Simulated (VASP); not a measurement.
# NbCrP: the relaxed cell at several levels, part 3 of 5

Which functional gives the lattice of NbCrP as experiment finds it, and is a dearer one worth its cost? The start is a computed cell from the Materials Project.

VASP 6.6.1, plane waves and PAW; the level of theory is named at each step.

Still holding for the runs below: The k-mesh is coarse for a metal.

So far. Step 2 (Relaxation with LDA): It ends with a largest force of 0.008 eV/Å and a pressure of -0.06 GPa. The conventional cell has a = 6.072, b = 3.547 and c = 7.199 Å. The moments are lost on the way, which shrinks a magnet's cell; a magnetic solution may have been missed.

## (3) Relaxation with PBEsol

This step: PBEsol, spin-polarised from a ferromagnetic start; plane waves and PAW (Nb_sv, Cr_pv, P) (VASP 6.6.1).

PBEsol restores the gradient expansion of exchange and is tuned for the cells of solids.

The input, INCAR:

```
SYSTEM = NbCrP
PREC = Accurate
ENCUT = 520
EDIFF = 1E-06
NELM = 100
ISMEAR = -1
SIGMA = 0.05
LREAL = .FALSE.
ALGO = Normal
GGA = PS
NBANDS = 87
ISPIN = 2
MAGMOM = 0 0 0 0 3 3 3 3 0 0 0 0
LASPH = .TRUE.
LMAXMIX = 4
LORBIT = 11
LWAVE = .FALSE.
LCHARG = .FALSE.
KPAR = 8
IBRION = 2
NSW = 60
ISIF = 3
EDIFFG = -0.01
```

The input, POSCAR:

```
NbCrP
1.0
    6.2884547106      0.0000000000      0.0000000000
    0.0000000000      3.5360822200      0.0000000000
    0.0000000000      0.0000000000      7.4213666007
Nb Cr P
4 4 4
Direct
    0.5300557600      0.2500000000      0.8267057800
    0.0300557600      0.2500000000      0.6732942200
    0.9699442400      0.7500000000      0.3267057700
    0.4699442400      0.7500000000      0.1732942300
    0.3570215600      0.7500000000      0.5622066200
    0.1429784400      0.2500000000      0.0622066200
    0.8570215600      0.7500000000      0.9377933800
    0.6429784400      0.2500000000      0.4377933800
    0.2699073200      0.2500000000      0.3705804100
    0.7699073200      0.2500000000      0.1294195900
    0.7300926800      0.7500000000      0.6294195900
    0.2300926800      0.7500000000      0.8705804100
```

The input, KPOINTS:

```
Automatic mesh
0
Gamma
4 6 3
0 0 0
```

The projector-augmented-wave data sets are Nb_sv, Cr_pv and P (PBE family, release 64).

On the command line:

```console
> mpirun -np 8 vasp_std
```

The program printed:

```text
[banner, memory and clock lines left out]
running    8 mpi-ranks, on    1 nodes
 distrk:  each k-point on    1 cores,    8 groups
 distr:  one band on    1 cores,    1 groups

 POSCAR found type information on POSCAR NbCrP
 POSCAR found :  3 types and      12 ions
 [... a notice as in an earlier step ...]

 [... a notice as in an earlier step ...]

 LDA part: xc-table for (Slater+PW92), standard interpolation
 POSCAR, INCAR and KPOINTS ok, starting setup
 FFT: planning ... GRIDC
 FFT: planning ... GRID_SOFT
 FFT: planning ... GRID
 WAVECAR not read
 entering main loop
       N       E                     dE             d eps       ncg     rms          rms(c)
DAV:   1     0.159243064445E+04    0.15924E+04   -0.61642E+04  8376   0.151E+03
DAV:   2     0.229075992306E+02   -0.15695E+04   -0.15014E+04  8352   0.552E+02
DAV:   3    -0.112927230360E+03   -0.13583E+03   -0.12621E+03 12017   0.152E+02
DAV:   4    -0.125372055472E+03   -0.12445E+02   -0.12136E+02 12496   0.409E+01
DAV:   5    -0.126383851568E+03   -0.10118E+01   -0.10047E+01 14472   0.993E+00    0.389E+01
DAV:   6    -0.125011963502E+03    0.13719E+01   -0.69632E+01  9936   0.433E+01    0.309E+01
DAV:   7    -0.122385111009E+03    0.26269E+01   -0.51460E+01 10585   0.465E+01    0.246E+01
DAV:   8    -0.117218582877E+03    0.51665E+01   -0.11419E+01 10365   0.181E+01    0.595E+00
DAV:   9    -0.117401767898E+03   -0.18319E+00   -0.16282E+00 12920   0.439E+00    0.312E+00
DAV:  10    -0.117381538258E+03    0.20230E-01   -0.20169E-01 11036   0.177E+00    0.177E+00
DAV:  11    -0.117390388978E+03   -0.88507E-02   -0.55551E-02 12017   0.107E+00    0.760E-01
DAV:  12    -0.117392874012E+03   -0.24850E-02   -0.98576E-03 12507   0.407E-01    0.377E-01
DAV:  13    -0.117393639260E+03   -0.76525E-03   -0.15853E-03 11945   0.147E-01    0.189E-01
DAV:  14    -0.117393821881E+03   -0.18262E-03   -0.36358E-04 12573   0.946E-02    0.687E-02
DAV:  15    -0.117393827775E+03   -0.58936E-05   -0.70381E-05 11753   0.354E-02    0.292E-02
DAV:  16    -0.117393826639E+03    0.11358E-05   -0.11590E-05 11649   0.130E-02    0.133E-02
DAV:  17    -0.117393825849E+03    0.78949E-06   -0.98112E-07  5490   0.532E-03
   1 F= -.11739383E+03 E0= -.11735121E+03  d E =-.117394E+03  mag=     5.5659
 curvature:   0.00 expect dE= 0.000E+00 dE for cont linesearch  0.000E+00
 trial: gam= 0.00000 g(F)=  0.135E-01 g(S)=  0.101E+01 ort = 0.000E+00 (trialstep = 0.100E+01)
 search vector abs. value=  0.103E+01
 bond charge predicted
       N       E                     dE             d eps       ncg     rms          rms(c)
DAV:   1    -0.134053752618E+03   -0.16660E+02   -0.39359E+02  8366   0.125E+02    0.449E+01
DAV:   2    -0.146891977581E+03   -0.12838E+02   -0.14951E+02  9329   0.742E+01    0.490E+01
DAV:   3    -0.121003193847E+03    0.25889E+02   -0.12791E+02  9545   0.698E+01    0.211E+01
DAV:   4    -0.116937785728E+03    0.40654E+01   -0.16389E+01  9720   0.189E+01    0.860E+00
DAV:   5    -0.116916894523E+03    0.20891E-01   -0.18846E+00 13353   0.450E+00    0.576E+00
DAV:   6    -0.116887616538E+03    0.29278E-01   -0.24713E-01 12987   0.195E+00    0.356E+00
DAV:   7    -0.116925565849E+03   -0.37949E-01   -0.28633E-01 13608   0.207E+00    0.131E+00
DAV:   8    -0.116952808309E+03   -0.27242E-01   -0.61489E-02 12970   0.889E-01    0.845E-01
DAV:   9    -0.116968604038E+03   -0.15796E-01   -0.27746E-02 13760   0.660E-01    0.539E-01
DAV:  10    -0.116974404894E+03   -0.58009E-02   -0.10255E-02 11985   0.434E-01    0.365E-01
DAV:  11    -0.116974370618E+03    0.34276E-04   -0.22187E-03 11538   0.192E-01    0.226E-01
DAV:  12    -0.116974315041E+03    0.55577E-04   -0.40765E-04 12482   0.898E-02    0.791E-02
DAV:  13    -0.116974321597E+03   -0.65567E-05   -0.69718E-05 12617   0.410E-02    0.283E-02
DAV:  14    -0.116974320567E+03    0.10307E-05   -0.12873E-05 10864   0.186E-02    0.180E-02
DAV:  15    -0.116974319545E+03    0.10217E-05   -0.37383E-06  8136   0.109E-02    0.719E-03
DAV:  16    -0.116974319226E+03    0.31922E-06   -0.10116E-06  5520   0.466E-03
   2 F= -.11697432E+03 E0= -.11693012E+03  d E =0.419507E+00  mag=     3.8127
[... from here on, the cycles between the ionic steps are left out ...]
   3 F= -.11759147E+03 E0= -.11754685E+03  d E =-.197641E+00  mag=     4.8932
   4 F= -.11759156E+03 E0= -.11754694E+03  d E =-.197736E+00  mag=     4.8794
   5 F= -.11759909E+03 E0= -.11755459E+03  d E =-.753108E-02  mag=     4.8369
   6 F= -.11760208E+03 E0= -.11755761E+03  d E =-.105162E-01  mag=     4.7914
   7 F= -.11760616E+03 E0= -.11756156E+03  d E =-.407896E-02  mag=     4.7679
   8 F= -.11760645E+03 E0= -.11756180E+03  d E =-.437535E-02  mag=     4.7594
   9 F= -.11760657E+03 E0= -.11756174E+03  d E =-.120045E-03  mag=     4.6935
  10 F= -.11760674E+03 E0= -.11756197E+03  d E =-.284209E-03  mag=     4.7211
  11 F= -.11760703E+03 E0= -.11756214E+03  d E =-.289533E-03  mag=     4.6976
  12 F= -.11760704E+03 E0= -.11756212E+03  d E =-.306387E-03  mag=     4.6892
 curvature:  -1.52 expect dE=-0.337E-03 dE for cont linesearch -0.117E-06
 trial: gam= 0.03027 g(F)=  0.139E-03 g(S)=  0.820E-04 ort = 0.103E-04 (trialstep = 0.942E+00)
 search vector abs. value=  0.223E-03
 bond charge predicted
       N       E                     dE             d eps       ncg     rms          rms(c)
DAV:   1    -0.117607234241E+03   -0.19033E-03   -0.47427E-02  8666   0.212E+00    0.307E-01
DAV:   2    -0.117609943260E+03   -0.27090E-02   -0.18064E-02  9008   0.817E-01    0.512E-01
DAV:   3    -0.117607267741E+03    0.26755E-02   -0.62870E-03  8791   0.531E-01    0.131E-01
DAV:   4    -0.117607112527E+03    0.15521E-03   -0.80764E-04 10765   0.149E-01    0.371E-02
DAV:   5    -0.117607105372E+03    0.71554E-05   -0.79529E-05 13121   0.380E-02    0.201E-02
DAV:   6    -0.117607104375E+03    0.99741E-06   -0.15244E-05 13912   0.139E-02    0.120E-02
DAV:   7    -0.117607104022E+03    0.35251E-06   -0.32335E-06  8153   0.777E-03
  13 F= -.11760710E+03 E0= -.11756220E+03  d E =-.600943E-04  mag=     4.7012
 trial-energy change:   -0.000060  1 .order   -0.000081   -0.000209    0.000047
 step:   0.6757(harm=  0.7682)  dis= 0.00065  next Energy=  -117.607111 (dE=-0.672E-04)
 reached required accuracy - stopping structural energy minimisation
```

It took 11 min on 8 MPI ranks of AMD EPYC 9R45, shared host; peak memory 5.6 GiB; 89 min of CPU time.

Parts of OUTCAR (step 3):

```text
 Found     24 irreducible k-points:

   NELECT =     120.0000    total number of electrons

 E-fermi :  12.4300

 spin component 1
 k-point     1 :       0.0000    0.0000    0.0000
  band No.  band energies     occupation
    ...
     59      11.8219      0.99999
     60      11.9193      0.99996
     61      12.1474      0.99650
     62      12.1868      0.99234
     63      12.4225      0.53717
     64      12.7632      0.00127
     65      12.9984      0.00001
     66      13.1216      0.00000
     67      13.4138      0.00000
     68      13.4937      0.00000
    ...

 k-point     2 :       0.2500    0.0000    0.0000
  band No.  band energies     occupation
    ...
     58      11.6823      1.00000
     59      11.7273      1.00000
     60      11.9362      0.99995
     61      12.1909      0.99170
     62      12.2789      0.95359
     63      12.6569      0.01059
     64      12.6812      0.00654
     65      12.7628      0.00128
     66      13.1032      0.00000
     67      13.4707      0.00000
    ...

 k-point     3 :       0.5000    0.0000    0.0000
  band No.  band energies     occupation
    ...
     60      12.0367      0.99962
     61      12.1430      0.99680
     62      12.1430      0.99680
     63      12.2602      0.96756
     64      12.2602      0.96756
     65      13.0974      0.00000
     66      13.0974      0.00000
     67      13.2129      0.00000
     68      13.2129      0.00000
     69      14.3858      0.00000
    ...

 k-point     4 :       0.0000    0.1667    0.0000
  band No.  band energies     occupation
    ...
     58      11.5516      1.00000
     59      11.6388      1.00000
     60      12.0733      0.99920
     61      12.2249      0.98372
     62      12.3783      0.73785
     63      12.4788      0.27367
     64      12.8409      0.00027
     65      12.8800      0.00012
     66      13.2882      0.00000
     67      13.3782      0.00000
    ...

  Total       -0.0632296     -0.1109283     -0.0829088      0.0000000      0.0000000      0.0000000
  in kB       -0.6398538     -1.1225419     -0.8389975      0.0000000      0.0000000      0.0000000
  external PRESSURE =      -0.8671310 kB  Pullay stress =       0.0000000 kB

  energy-cutoff  :      520.00
  volume of cell :      158.33
      direct lattice vectors                 reciprocal lattice vectors
     6.193773307 -0.000000000  0.000000000     0.161452470 -0.000000000  0.000000000
     0.000000000  3.497834996  0.000000000     0.000000000  0.285891130  0.000000000
     0.000000000  0.000000000  7.307953110     0.000000000  0.000000000  0.136837222

 POSITION                                       TOTAL-FORCE (eV/Angst)
 -----------------------------------------------------------------------------------
      3.29580      0.87446      6.04734         0.002868     -0.000000     -0.000736
      0.19892      0.87446      4.91459         0.002868     -0.000000      0.000736
      5.99486      2.62338      2.39337        -0.002868      0.000000     -0.000736
      2.89797      2.62338      1.26061        -0.002868      0.000000      0.000736
      2.21873      2.62338      4.08097         0.005450     -0.000000      0.003106
      0.87816      0.87446      0.42699        -0.005450      0.000000      0.003106
      5.31562      2.62338      6.88096         0.005450     -0.000000     -0.003106
      3.97504      0.87446      3.22699        -0.005450      0.000000     -0.003106
      1.66666      0.87446      2.68573        -0.001893      0.000000      0.005517
      4.76354      0.87446      0.96824        -0.001893      0.000000     -0.005517
      4.52712      2.62338      4.62222         0.001893     -0.000000     -0.005517
      1.43023      2.62338      6.33971         0.001893     -0.000000      0.005517
 -----------------------------------------------------------------------------------
    total drift:                                0.000237      0.000000     -0.000182

  FREE ENERGIE OF THE ION-ELECTRON SYSTEM (eV)
  ---------------------------------------------------
  free  energy   TOTEN  =      -117.6071040221 eV

  energy  without entropy=     -117.5173006592  energy(sigma->0) =     -117.56220234

 total charge
# of ion       s       p       d       tot
------------------------------------------
    1        2.161   6.033   2.504  10.697
    2        2.161   6.033   2.504  10.697
    3        2.161   6.033   2.504  10.697
    4        2.161   6.033   2.504  10.697
    5        0.335   6.395   4.386  11.116
    6        0.335   6.395   4.386  11.116
    7        0.335   6.395   4.386  11.116
    8        0.335   6.395   4.386  11.116
    9        0.988   1.540   0.000   2.529
   10        0.988   1.540   0.000   2.529
   11        0.988   1.540   0.000   2.529
   12        0.988   1.540   0.000   2.529
--------------------------------------------------
tot         13.937  55.872  27.560  97.369

 magnetization (x)
# of ion       s       p       d       tot
------------------------------------------
    1       -0.002   0.001  -0.002  -0.003
    2       -0.002   0.001  -0.002  -0.003
    3       -0.002   0.001  -0.002  -0.003
    4       -0.002   0.001  -0.002  -0.003
    5        0.008   0.018   1.096   1.122
    6        0.008   0.018   1.096   1.122
    7        0.008   0.018   1.096   1.122
    8        0.008   0.018   1.096   1.122
    9       -0.004  -0.016   0.000  -0.019
   10       -0.004  -0.016   0.000  -0.019
   11       -0.004  -0.016   0.000  -0.019
   12       -0.004  -0.016   0.000  -0.019
--------------------------------------------------
tot          0.009   0.012   4.375   4.396

[... 9 parts as in an earlier step ...]

[... 9 further parts left out ...]
```

CONTCAR:

```
NbCrP
   1.00000000000000
     6.1937733067767677   -0.0000000000000000    0.0000000000000000
     0.0000000000000000    3.4978349961666133    0.0000000000000000
     0.0000000000000000    0.0000000000000000    7.3079531104627673
  Nb              Cr              P
     4     4     4
Direct
     0.5321153478149546    0.2500000000000000    0.8275015191916039
     0.0321153478149546    0.2500000000000000    0.6724984808083961
     0.9678846521850454    0.7500000000000000    0.3275015091916030
     0.4678846521850454    0.7500000000000000    0.1724984908083970
     0.3582195558708662    0.7500000000000000    0.5584282865980865
     0.1417804441291338    0.2500000000000000    0.0584282865980866
     0.8582195558708661    0.7500000000000000    0.9415717134019135
     0.6417804441291339    0.2500000000000000    0.4415717134019133
     0.2690859579101123    0.2500000000000000    0.3675085146800788
     0.7690859579101124    0.2500000000000000    0.1324914853199212
     0.7309140420898876    0.7500000000000000    0.6324914853199212
     0.2309140420898877    0.7500000000000000    0.8675085146800788
```

The magnetic state follows from one typed start and may not be the lowest. The PAW data sets were made with PBE, which is usual practice but a small mismatch for other functionals.

Step by step:

```tsv
step	energy less that of the first step (eV)	largest force (eV/Å)	pressure (GPa)	volume (Å³)
1	0.0000	0.2372	-8.88	165.03
2	0.4195	0.2583	19.67	147.48
3	-0.1976	0.1995	-0.11	158.38
4	-0.1977	0.1979	0.10	158.25
5	-0.2053	0.1088	0.06	158.26
6	-0.2083	0.1375	0.04	158.28
7	-0.2123	0.0369	-0.13	158.38
8	-0.2126	0.0220	-0.20	158.41
9	-0.2127	0.0165	0.38	158.00
10	-0.2129	0.0181	0.18	158.17
11	-0.2132	0.0179	0.09	158.19
12	-0.2132	0.0232	0.08	158.19
13	-0.2133	0.0063	-0.09	158.33
```

```tsv
conventional cell, symmetrised	before	after	change
a (Å)	6.288	6.194	-1.5 %
b (Å)	3.536	3.498	-1.1 %
c (Å)	7.421	7.308	-1.5 %
volume (Å³/atom)	13.75	13.19	-4.1 %
```

The atoms that moved most (Å, as changes of fractional coordinates times the final cell):

```tsv
atom	dx	dy	dz	length
Cr8	-0.007	0.000	0.028	0.029
Cr6	-0.007	0.000	-0.028	0.029
Cr7	0.007	0.000	0.028	0.029
Cr5	0.007	0.000	-0.028	0.029
P11	0.005	0.000	0.022	0.023
P12	0.005	0.000	-0.022	0.023
P9	-0.005	0.000	-0.022	0.023
P10	-0.005	0.000	0.022	0.023
```

Final coordinates:

```cif
data_structure
_symmetry_space_group_name_H-M 'P 1'
_symmetry_Int_Tables_number 1
_cell_length_a 6.1938
_cell_length_b 3.4978
_cell_length_c 7.3080
_cell_angle_alpha 90.000
_cell_angle_beta 90.000
_cell_angle_gamma 90.000
_cell_volume 158.33
loop_
_atom_site_label
_atom_site_type_symbol
_atom_site_fract_x
_atom_site_fract_y
_atom_site_fract_z
_atom_site_occupancy
Nb1 Nb 0.53212 0.25000 0.82750 1
Nb2 Nb 0.03212 0.25000 0.67250 1
Nb3 Nb 0.96788 0.75000 0.32750 1
Nb4 Nb 0.46788 0.75000 0.17250 1
Cr5 Cr 0.35822 0.75000 0.55843 1
Cr6 Cr 0.14178 0.25000 0.05843 1
Cr7 Cr 0.85822 0.75000 0.94157 1
Cr8 Cr 0.64178 0.25000 0.44157 1
P9 P 0.26909 0.25000 0.36751 1
P10 P 0.76909 0.25000 0.13249 1
P11 P 0.73091 0.75000 0.63249 1
P12 P 0.23091 0.75000 0.86751 1
```

Numbers from this step:

```
free energy (TOTEN)                               : -117.6071 eV
energy at zero smearing                           : -117.5622 eV
Fermi energy                                      : 12.43 eV
pressure                                          : -0.08671 GPa
moment of the cell, from the last line of the log : 4.701 μB
SCF cycles over all ionic steps                   : 122
```

Spin moment in the PAW sphere by atom:

```tsv
atom	spin moment in the PAW sphere (μB)
Nb1	0.00
Nb2	0.00
Nb3	0.00
Nb4	0.00
Cr5	1.12
Cr6	1.12
Cr7	1.12
Cr8	1.12
P9	-0.02
P10	-0.02
P11	-0.02
P12	-0.02
```

It ends at 13.19 Å³/atom, -4.1 % from the start, with -0.09 GPa left. The conventional cell has a = 6.194, b = 3.498 and c = 7.308 Å. The largest moment is 1.12 μB.

[end of part 3 of 5]

[Lines on the potential files, build, host, timing and source positions are cut from VASP's logs without a mark.]

[Logs are printed without paths, hosts, clocks, repeated set-up lines and the standing remarks that a program may print on its own settings, such as how far it seeks lower states.]

[Hosts, paths, dates, database ids (printed as entryN), source tags and the programs' standing remarks are cut or masked in the printed files.]

[A measured line is paired with the nearest computed mode of its activity, which favours agreement.]

[In band tables of VASP the shares of atoms and orbitals are scaled to a sum of 1 inside the atoms' spheres.]
